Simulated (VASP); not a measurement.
## Bi2Pd (Urvantsevite): how cutoff and mesh change the relaxed cell

Aim: test the relaxed volume of Bi2Pd (Urvantsevite) against cutoff and mesh. The starting structure is a measured crystal structure from the Crystallography Open Database. The first relaxation on each setting starts from this cell expanded by 3 % in volume.

Calculated with VASP 6.6.1; Kohn-Sham DFT with plane waves and PAW; PBEsol.

### Step 1. Set-up

The structure is tetragonal, space group I4/mmm (No. 139). Conventional cell: a = 3.362 Å, b = 3.362 Å, c = 12.983 Å, α = 90.00°, β = 90.00°, γ = 90.00°. Bi has 4 Pd at 2.97 Å nearest. Nearest to Pd lie 8 Bi at 2.97 Å. Farther neighbours are not listed.

### Step 2. Reference relaxation

This run starts from the cell of an earlier relaxation, which isn't shown; the restart sets up the plane waves anew.

The input, INCAR:

```
SYSTEM = Bi2Pd
PREC = Accurate
ENCUT = 450
EDIFF = 1E-06
NELM = 100
ISMEAR = 1
SIGMA = 0.15
LREAL = .FALSE.
ALGO = Normal
GGA = PS
NBANDS = 26
LASPH = .TRUE.
LORBIT = 11
LWAVE = .FALSE.
LCHARG = .FALSE.
KPAR = 16
IBRION = 2
NSW = 50
ISIF = 3
EDIFFG = -0.006
```

The input, POSCAR:

```
Bi2Pd
1.0
   -1.6823223494      1.6823223494      6.3844392179
    1.6823223494     -1.6823223494      6.3844392179
    1.6823223494      1.6823223494     -6.3844392179
Bi Pd
2 1
Direct
    0.6371007512      0.6371007512      0.0000000000
    0.3628992488      0.3628992488      0.0000000000
    0.0000000000      0.0000000000      0.0000000000
```

The input, KPOINTS:

```
Automatic mesh
0
Gamma
14 14 14
0 0 0
```

PAW data sets: Bi_d and Pd (PBE family, release 64).

Launch:

```console
mpirun -np 16 vasp_std
```

What it wrote:

```text
[banner, memory and clock lines left out]
running   16 mpi-ranks, on    1 nodes
 distrk:  each k-point on    1 cores,   16 groups
 distr:  one band on    1 cores,    1 groups

 POSCAR found type information on POSCAR BiPd
 POSCAR found :  2 types and       3 ions
|                                                                             |
|           W    W    AA    RRRRR   N    N  II  N    N   GGGG   !!!           |
|           W    W   A  A   R    R  NN   N  II  NN   N  G    G  !!!           |
|           W    W  A    A  R    R  N N  N  II  N N  N  G       !!!           |
|           W WW W  AAAAAA  RRRRR   N  N N  II  N  N N  G  GGG   !            |
|           WW  WW  A    A  R   R   N   NN  II  N   NN  G    G                |
|           W    W  A    A  R    R  N    N  II  N    N   GGGG   !!!           |
|                                                                             |
|     For optimal performance we recommend to set                             |
|       NCORE = 2 up to number-of-cores-per-socket                            |
|     NCORE specifies how many cores store one orbital (NPAR=cpu/NCORE).      |
|     This setting can greatly improve the performance of VASP for DFT.       |
|     The default, NCORE=1 might be grossly inefficient on modern             |
|     multi-core architectures or massively parallel machines. Do your        |
|     Unfortunately you need to use the default for GW and RPA                |
|     calculations (for HF NCORE is supported but not extensively tested      |
|     yet).                                                                   |
|                                                                             |

|                                                                             |
|               ----> ADVICE to this user running VASP <----                  |
|                                                                             |
|     You enforced a specific xc type in the INCAR file but a different       |
|     [... a line on the potential file left out ...]
|     I HOPE YOU KNOW WHAT YOU ARE DOING!                                     |
|                                                                             |

 LDA part: xc-table for (Slater+PW92), standard interpolation
 POSCAR, INCAR and KPOINTS ok, starting setup
 FFT: planning ... GRIDC
 FFT: planning ... GRID_SOFT
 FFT: planning ... GRID
 WAVECAR not read
 entering main loop
       N       E                     dE             d eps       ncg     rms          rms(c)
DAV:   1     0.394040772688E+03    0.39404E+03   -0.19134E+04 12724   0.173E+03
DAV:   2     0.191371767001E+02   -0.37490E+03   -0.36750E+03 12858   0.462E+02
DAV:   3    -0.143511745523E+02   -0.33488E+02   -0.33039E+02 15430   0.153E+02
DAV:   4    -0.154493582504E+02   -0.10982E+01   -0.10955E+01 15120   0.290E+01
DAV:   5    -0.154947353629E+02   -0.45377E-01   -0.45373E-01 17476   0.536E+00    0.460E+00
DAV:   6    -0.153181145674E+02    0.17662E+00   -0.31818E-01 14150   0.453E+00    0.234E+00
DAV:   7    -0.152821025412E+02    0.36012E-01   -0.15868E-01 14956   0.304E+00    0.932E-01
DAV:   8    -0.152740616725E+02    0.80409E-02   -0.57629E-02 13388   0.156E+00    0.370E-01
DAV:   9    -0.152732174395E+02    0.84423E-03   -0.57928E-03 16762   0.656E-01    0.707E-02
DAV:  10    -0.152731578571E+02    0.59582E-04   -0.54223E-04 13652   0.176E-01    0.278E-02
DAV:  11    -0.152731573649E+02    0.49216E-06   -0.68124E-05 16898   0.616E-02    0.499E-03
DAV:  12    -0.152731567953E+02    0.56969E-06   -0.42466E-06 12160   0.177E-02
   1 F= -.15273157E+02 E0= -.15273080E+02  d E =-.152732E+02
 curvature:   0.00 expect dE= 0.000E+00 dE for cont linesearch  0.000E+00
 trial: gam= 0.00000 g(F)=  0.130E-06 g(S)=  0.878E-06 ort = 0.000E+00 (trialstep = 0.100E+01)
 search vector abs. value=  0.101E-05
 reached required accuracy - stopping structural energy minimisation
```

Wall time 69 s (16 MPI ranks of Intel Xeon Platinum 8559C (Emerald Rapids), shared host); peak memory 9.4 GiB; 18 min of CPU time.

Lines that name or quote the potential files are left out of all logs, and their timing lines are given in words.

Parts of OUTCAR (step 2):

```text
ion  position               nearest neighbor table
   1  0.637  0.637  0.000-   3 2.95   3 2.95   3 2.95   3 2.95   2 3.50   2 3.74   2 3.74   2 3.74
                             2 3.74
   2  0.363  0.363  0.000-   3 2.95   3 2.95   3 2.95   3 2.95   1 3.50   1 3.74   1 3.74   1 3.74
                             1 3.74
   3  0.000  0.000  0.000-   1 2.95   1 2.95   1 2.95   2 2.95   1 2.95   2 2.95   2 2.95   2 2.95

  LATTYP: Found a body centered tetragonal cell.
 ALAT       =     3.3646446988
 C/A-ratio  =     3.7950153965

 Subroutine GETGRP returns: Found 16 space group operations
 (whereof 16 operations were pure point group operations)

The static configuration has the point symmetry D_4h.

 Found    244 irreducible k-points:

   k-points           NKPTS =    244   k-points in BZ     NKDIM =    244   number of bands    NBANDS=     26

   dimension x,y,z NGX =    48 NGY =   48 NGZ =   48
   dimension x,y,z NGXF=    96 NGYF=   96 NGZF=   96

   ENCUT  =  450.0 eV  33.07 Ry    5.75 a.u.  11.78 11.78 11.78*2*pi/ulx,y,z

   NELECT =      40.0000    total number of electrons

 k-points in reciprocal lattice and weights: Automatic mesh
   0.00000000  0.00000000  0.00000000       0.000
   0.07142857  0.00000000  0.00000000       0.003
   0.14285714  0.00000000  0.00000000       0.003
   0.21428571 -0.00000000  0.00000000       0.003
   0.28571429  0.00000000  0.00000000       0.003
   0.35714286  0.00000000 -0.00000000       0.003
   0.42857143 -0.00000000  0.00000000       0.003
   0.50000000 -0.00000000  0.00000000       0.001
   0.07142857  0.07142857 -0.00000000       0.003
[...]
-0.42857143 -0.42857143  0.42857143       0.001
   0.50000000  0.50000000  0.50000000       0.000

 average (electrostatic) potential at core
       1-101.7499       2-101.7499       3 -71.5349

 E-fermi :   9.2034

 k-point     1 :       0.0000    0.0000    0.0000
  band No.  band energies     occupation
    ...
     14       5.2418      2.00000
     15       5.9656      2.00000
     16       5.9656      2.00000
     17       6.4037      2.00000
     18       6.5754      2.00000
     19      11.1003     -0.00000
     20      11.6045     -0.00000
     21      11.6045     -0.00000
     22      12.2995      0.00000
     23      12.2995      0.00000
    ...

 k-point     2 :       0.0714    0.0000    0.0000
  band No.  band energies     occupation
    ...
     14       5.2562      2.00000
     15       5.9324      2.00000
     16       5.9851      2.00000
     17       6.4056      2.00000
     18       6.5301      2.00000
     19      10.5029     -0.00000
     20      10.9007     -0.00000
     21      11.6818     -0.00000
     22      12.0806     -0.00000
     23      12.3778      0.00000
    ...

 k-point     3 :       0.1429    0.0000    0.0000
  band No.  band energies     occupation
    ...
     15       5.8350      2.00000
     16       6.0395      2.00000
     17       6.4089      2.00000
     18       6.4093      2.00000
     19       9.0881      1.96297
     20       9.7442     -0.00000
     21      11.8941     -0.00000
     22      12.0077     -0.00000
     23      12.6115      0.00000
     24      15.3005      0.00000
    ...

  Total        0.0051764      0.0051764     -0.0010022      0.0000000      0.0000000     -0.0000000
  in kB        0.1147463      0.1147463     -0.0222169      0.0000000      0.0000000     -0.0000000
  external PRESSURE =       0.0690919 kB  Pullay stress =       0.0000000 kB

  energy-cutoff  :      450.00
  volume of cell :       72.28
      direct lattice vectors                 reciprocal lattice vectors
    -1.682322349  1.682322349  6.384439218     0.000000000  0.297208202  0.078315414
     1.682322349 -1.682322349  6.384439218     0.297208202  0.000000000  0.078315414
     1.682322349  1.682322349 -6.384439218     0.297208202  0.297208202  0.000000000

 POSITION                                       TOTAL-FORCE (eV/Angst)
 -----------------------------------------------------------------------------------
      0.00000      0.00000      8.13506        -0.000000     -0.000000     -0.001159
      0.00000      0.00000      4.63382         0.000000      0.000000      0.001159
      0.00000      0.00000      0.00000        -0.000000     -0.000000     -0.000000
 -----------------------------------------------------------------------------------
    total drift:                                0.000000      0.000000     -0.000000

  FREE ENERGIE OF THE ION-ELECTRON SYSTEM (eV)
  ---------------------------------------------------
  free  energy   TOTEN  =       -15.2731567953 eV

  energy  without entropy=      -15.2729261154  energy(sigma->0) =      -15.27307990

 reached required accuracy - stopping structural energy minimisation

 total charge
# of ion       s       p       d       tot
------------------------------------------
    1        1.543   1.293   9.938  12.774
    2        1.543   1.293   9.938  12.774
    3        0.405   0.392   8.615   9.413
--------------------------------------------------
tot          3.491   2.979  28.491  34.961

[... 3 further parts left out ...]
```

CONTCAR:

```
Bi2Pd
   1.00000000000000
    -1.6823223493999999    1.6823223493999999    6.3844392178999998
     1.6823223493999999   -1.6823223493999999    6.3844392178999998
     1.6823223493999999    1.6823223493999999   -6.3844392178999998
  Bi              Pd
     2     1
Direct
     0.6371007512000020    0.6371007512000020    0.0000000000000000
     0.3628992487999980    0.3628992487999980    0.0000000000000000
     0.0000000000000000    0.0000000000000000    0.0000000000000000
```

The PAW data sets were made with PBE, which is usual practice but a small mismatch for other functionals. The run keeps the 16 symmetry operations of its start, so it cannot find a distortion of lower symmetry.

The reference relaxation ends at 24.092 Å³ an atom.

### Step 3. Relaxation with a cutoff of 250 eV

Against step 2 the input has ENCUT = 250. This run starts from the cell of an earlier relaxation, which isn't shown; the restart sets up the plane waves anew.

Changes to INCAR since step 2:

```diff
@@ -2,3 +2,3 @@
 PREC = Accurate
-ENCUT = 450
+ENCUT = 250
 EDIFF = 1E-06
```

The input, POSCAR:

```
Bi2Pd
1.0
   -1.6784039298      1.6784039298      6.3808641501
    1.6784039298     -1.6784039298      6.3808641501
    1.6784039298      1.6784039298     -6.3808641501
Bi Pd
2 1
Direct
    0.6374070686      0.6374070686      0.0000000000
    0.3625929314      0.3625929314      0.0000000000
    0.0000000000      0.0000000000      0.0000000000
```

KPOINTS is that of step 2.

Launch:

```console
mpirun -np 16 vasp_std
```

What it wrote:

```text
[banner, memory and clock lines left out]
running   16 mpi-ranks, on    1 nodes
[...]
[... a notice as in an earlier step ...]

 [... a notice as in an earlier step ...]

 LDA part: xc-table for (Slater+PW92), standard interpolation
 POSCAR, INCAR and KPOINTS ok, starting setup
[...]
entering main loop
       N       E                     dE             d eps       ncg     rms          rms(c)
DAV:   1     0.303530382242E+03    0.30353E+03   -0.14105E+04 13408   0.114E+03
DAV:   2     0.603865776684E+01   -0.29749E+03   -0.29209E+03 13478   0.356E+02
DAV:   3    -0.149972361051E+02   -0.21036E+02   -0.20838E+02 15404   0.112E+02
DAV:   4    -0.154878082201E+02   -0.49057E+00   -0.48977E+00 15984   0.176E+01
[...]
DAV:  10    -0.152780934243E+02    0.44326E-04   -0.50869E-04 13644   0.156E-01    0.259E-02
DAV:  11    -0.152780918118E+02    0.16125E-05   -0.50286E-05 15320   0.461E-02    0.404E-03
DAV:  12    -0.152780915348E+02    0.27702E-06   -0.25409E-06 11428   0.122E-02
   1 F= -.15278092E+02 E0= -.15278044E+02  d E =-.152781E+02
[... from here on, the cycles between the ionic steps are left out ...]
   2 F= -.15277585E+02 E0= -.15277552E+02  d E =0.506111E-03
   3 F= -.15278873E+02 E0= -.15278831E+02  d E =-.781001E-03
   4 F= -.15278871E+02 E0= -.15278830E+02  d E =-.779812E-03
   5 F= -.15279036E+02 E0= -.15278978E+02  d E =-.164263E-03
   6 F= -.15279231E+02 E0= -.15279118E+02  d E =-.359607E-03
   7 F= -.15279232E+02 E0= -.15279121E+02  d E =-.360687E-03
   8 F= -.15279186E+02 E0= -.15279102E+02  d E =-.314528E-03
   9 F= -.15279229E+02 E0= -.15279126E+02  d E =-.358012E-03
  10 F= -.15279231E+02 E0= -.15279124E+02  d E =-.360152E-03
  11 F= -.15279232E+02 E0= -.15279123E+02  d E =-.360528E-03
[...]
reached required accuracy - stopping structural energy minimisation
```

Wall time 2.3 min (16 MPI ranks); peak memory 5.9 GiB; 36 min of CPU time.

OUTCAR, selected parts (step 3):

```text
  Total        0.0030622      0.0030622      0.0015173      0.0000000      0.0000000      0.0000000
  in kB        0.0687493      0.0687493      0.0340658      0.0000000      0.0000000      0.0000000
  external PRESSURE =       0.0571881 kB  Pullay stress =       0.0000000 kB

 POSITION                                       TOTAL-FORCE (eV/Angst)
 -----------------------------------------------------------------------------------
      0.00000      0.00000      8.09283        -0.000000     -0.000000      0.004982
      0.00000      0.00000      4.59348         0.000000      0.000000     -0.004982
      0.00000      0.00000     -0.00000         0.000000      0.000000     -0.000000
 -----------------------------------------------------------------------------------
    total drift:                                0.000000      0.000000      0.000000

  FREE ENERGIE OF THE ION-ELECTRON SYSTEM (eV)
  ---------------------------------------------------
  free  energy   TOTEN  =       -15.2792318747 eV

  energy  without entropy=      -15.2789040788  energy(sigma->0) =      -15.27912261

[... 2 parts as in an earlier step ...]

[... 2 further parts left out ...]
[key lines of the parts left out:]
E-fermi :   9.3806
```

Logs of long relaxations may skip ionic steps without a mark.

With a cutoff of 250 eV the cell ends at 23.788 Å³ an atom, -1.26 % from the reference.

### Step 4. Relaxation with an 8×8×8 mesh

Against step 2 the input has an 8×8×8 mesh. This run starts from the cell of an earlier relaxation, which isn't shown; the restart sets up the plane waves anew.

Changes to INCAR since step 3:

```diff
@@ -2,3 +2,3 @@
 PREC = Accurate
-ENCUT = 250
+ENCUT = 450
 EDIFF = 1E-06
```

The input, POSCAR:

```
Bi2Pd
1.0
   -1.6735934188      1.6735934188      6.5202341062
    1.6735934188     -1.6735934188      6.5202341062
    1.6735934188      1.6735934188     -6.5202341062
Bi Pd
2 1
Direct
    0.6352322027      0.6352322027      0.0000000000
    0.3647677973      0.3647677973      0.0000000000
    0.0000000000      0.0000000000      0.0000000000
```

The input, KPOINTS:

```
Automatic mesh
0
Gamma
8 8 8
0 0 0
```

Launch:

```console
mpirun -np 16 vasp_std
```

What it wrote:

```text
[... set-up lines as in an earlier step ...]
 entering main loop
       N       E                     dE             d eps       ncg     rms          rms(c)
DAV:   1     0.396127099356E+03    0.39613E+03   -0.19059E+04  3084   0.173E+03
DAV:   2     0.192305961495E+02   -0.37690E+03   -0.36943E+03  3154   0.461E+02
DAV:   3    -0.143392550077E+02   -0.33570E+02   -0.33156E+02  3726   0.153E+02
DAV:   4    -0.154567642215E+02   -0.11175E+01   -0.11146E+01  3678   0.292E+01
[...]
DAV:  10    -0.152721045922E+02    0.70471E-04   -0.61004E-04  3406   0.193E-01    0.285E-02
DAV:  11    -0.152721044998E+02    0.92370E-07   -0.75866E-05  4022   0.644E-02    0.549E-03
DAV:  12    -0.152721039110E+02    0.58875E-06   -0.48418E-06  3070   0.187E-02
   1 F= -.15272104E+02 E0= -.15272586E+02  d E =-.152721E+02
[...]
reached required accuracy - stopping structural energy minimisation
```

Run time: 19 s. Hardware: 16 MPI ranks; peak memory 6.3 GiB; 4.8 min of CPU time.

From OUTCAR (step 4):

```text
  Total        0.0001805      0.0001805     -0.0082144      0.0000000     -0.0000000     -0.0000000
  in kB        0.0039598      0.0039598     -0.1801611      0.0000000     -0.0000000     -0.0000000
  external PRESSURE =      -0.0574138 kB  Pullay stress =       0.0000000 kB

 POSITION                                       TOTAL-FORCE (eV/Angst)
 -----------------------------------------------------------------------------------
      0.00000      0.00000      8.28373         0.000000      0.000000     -0.003727
      0.00000      0.00000      4.75674        -0.000000     -0.000000      0.003727
      0.00000      0.00000      0.00000         0.000000      0.000000      0.000000
 -----------------------------------------------------------------------------------
    total drift:                               -0.000000     -0.000000      0.000000

  FREE ENERGIE OF THE ION-ELECTRON SYSTEM (eV)
  ---------------------------------------------------
  free  energy   TOTEN  =       -15.2721039110 eV

  energy  without entropy=      -15.2735505204  energy(sigma->0) =      -15.27258611

[... 1 part as in an earlier step ...]

[... 3 further parts left out ...]
[key lines of the parts left out:]
E-fermi :   9.0659
```

With an 8×8×8 mesh the cell ends at 24.350 Å³ an atom, +1.07 % from the reference, a by -0.5 % and c by +2.1 %.

[end of part 1 of 2]

[Lines on the potential files, build, host, timing and source positions are cut from VASP's logs without a mark.]

[Logs are printed without paths, hosts, clocks, repeated set-up lines and the standing remarks that a program may print on its own settings, such as how far it seeks lower states.]

[Hosts, paths, dates, database ids (printed as entryN), source tags and the programs' standing remarks are cut or masked in the printed files.]
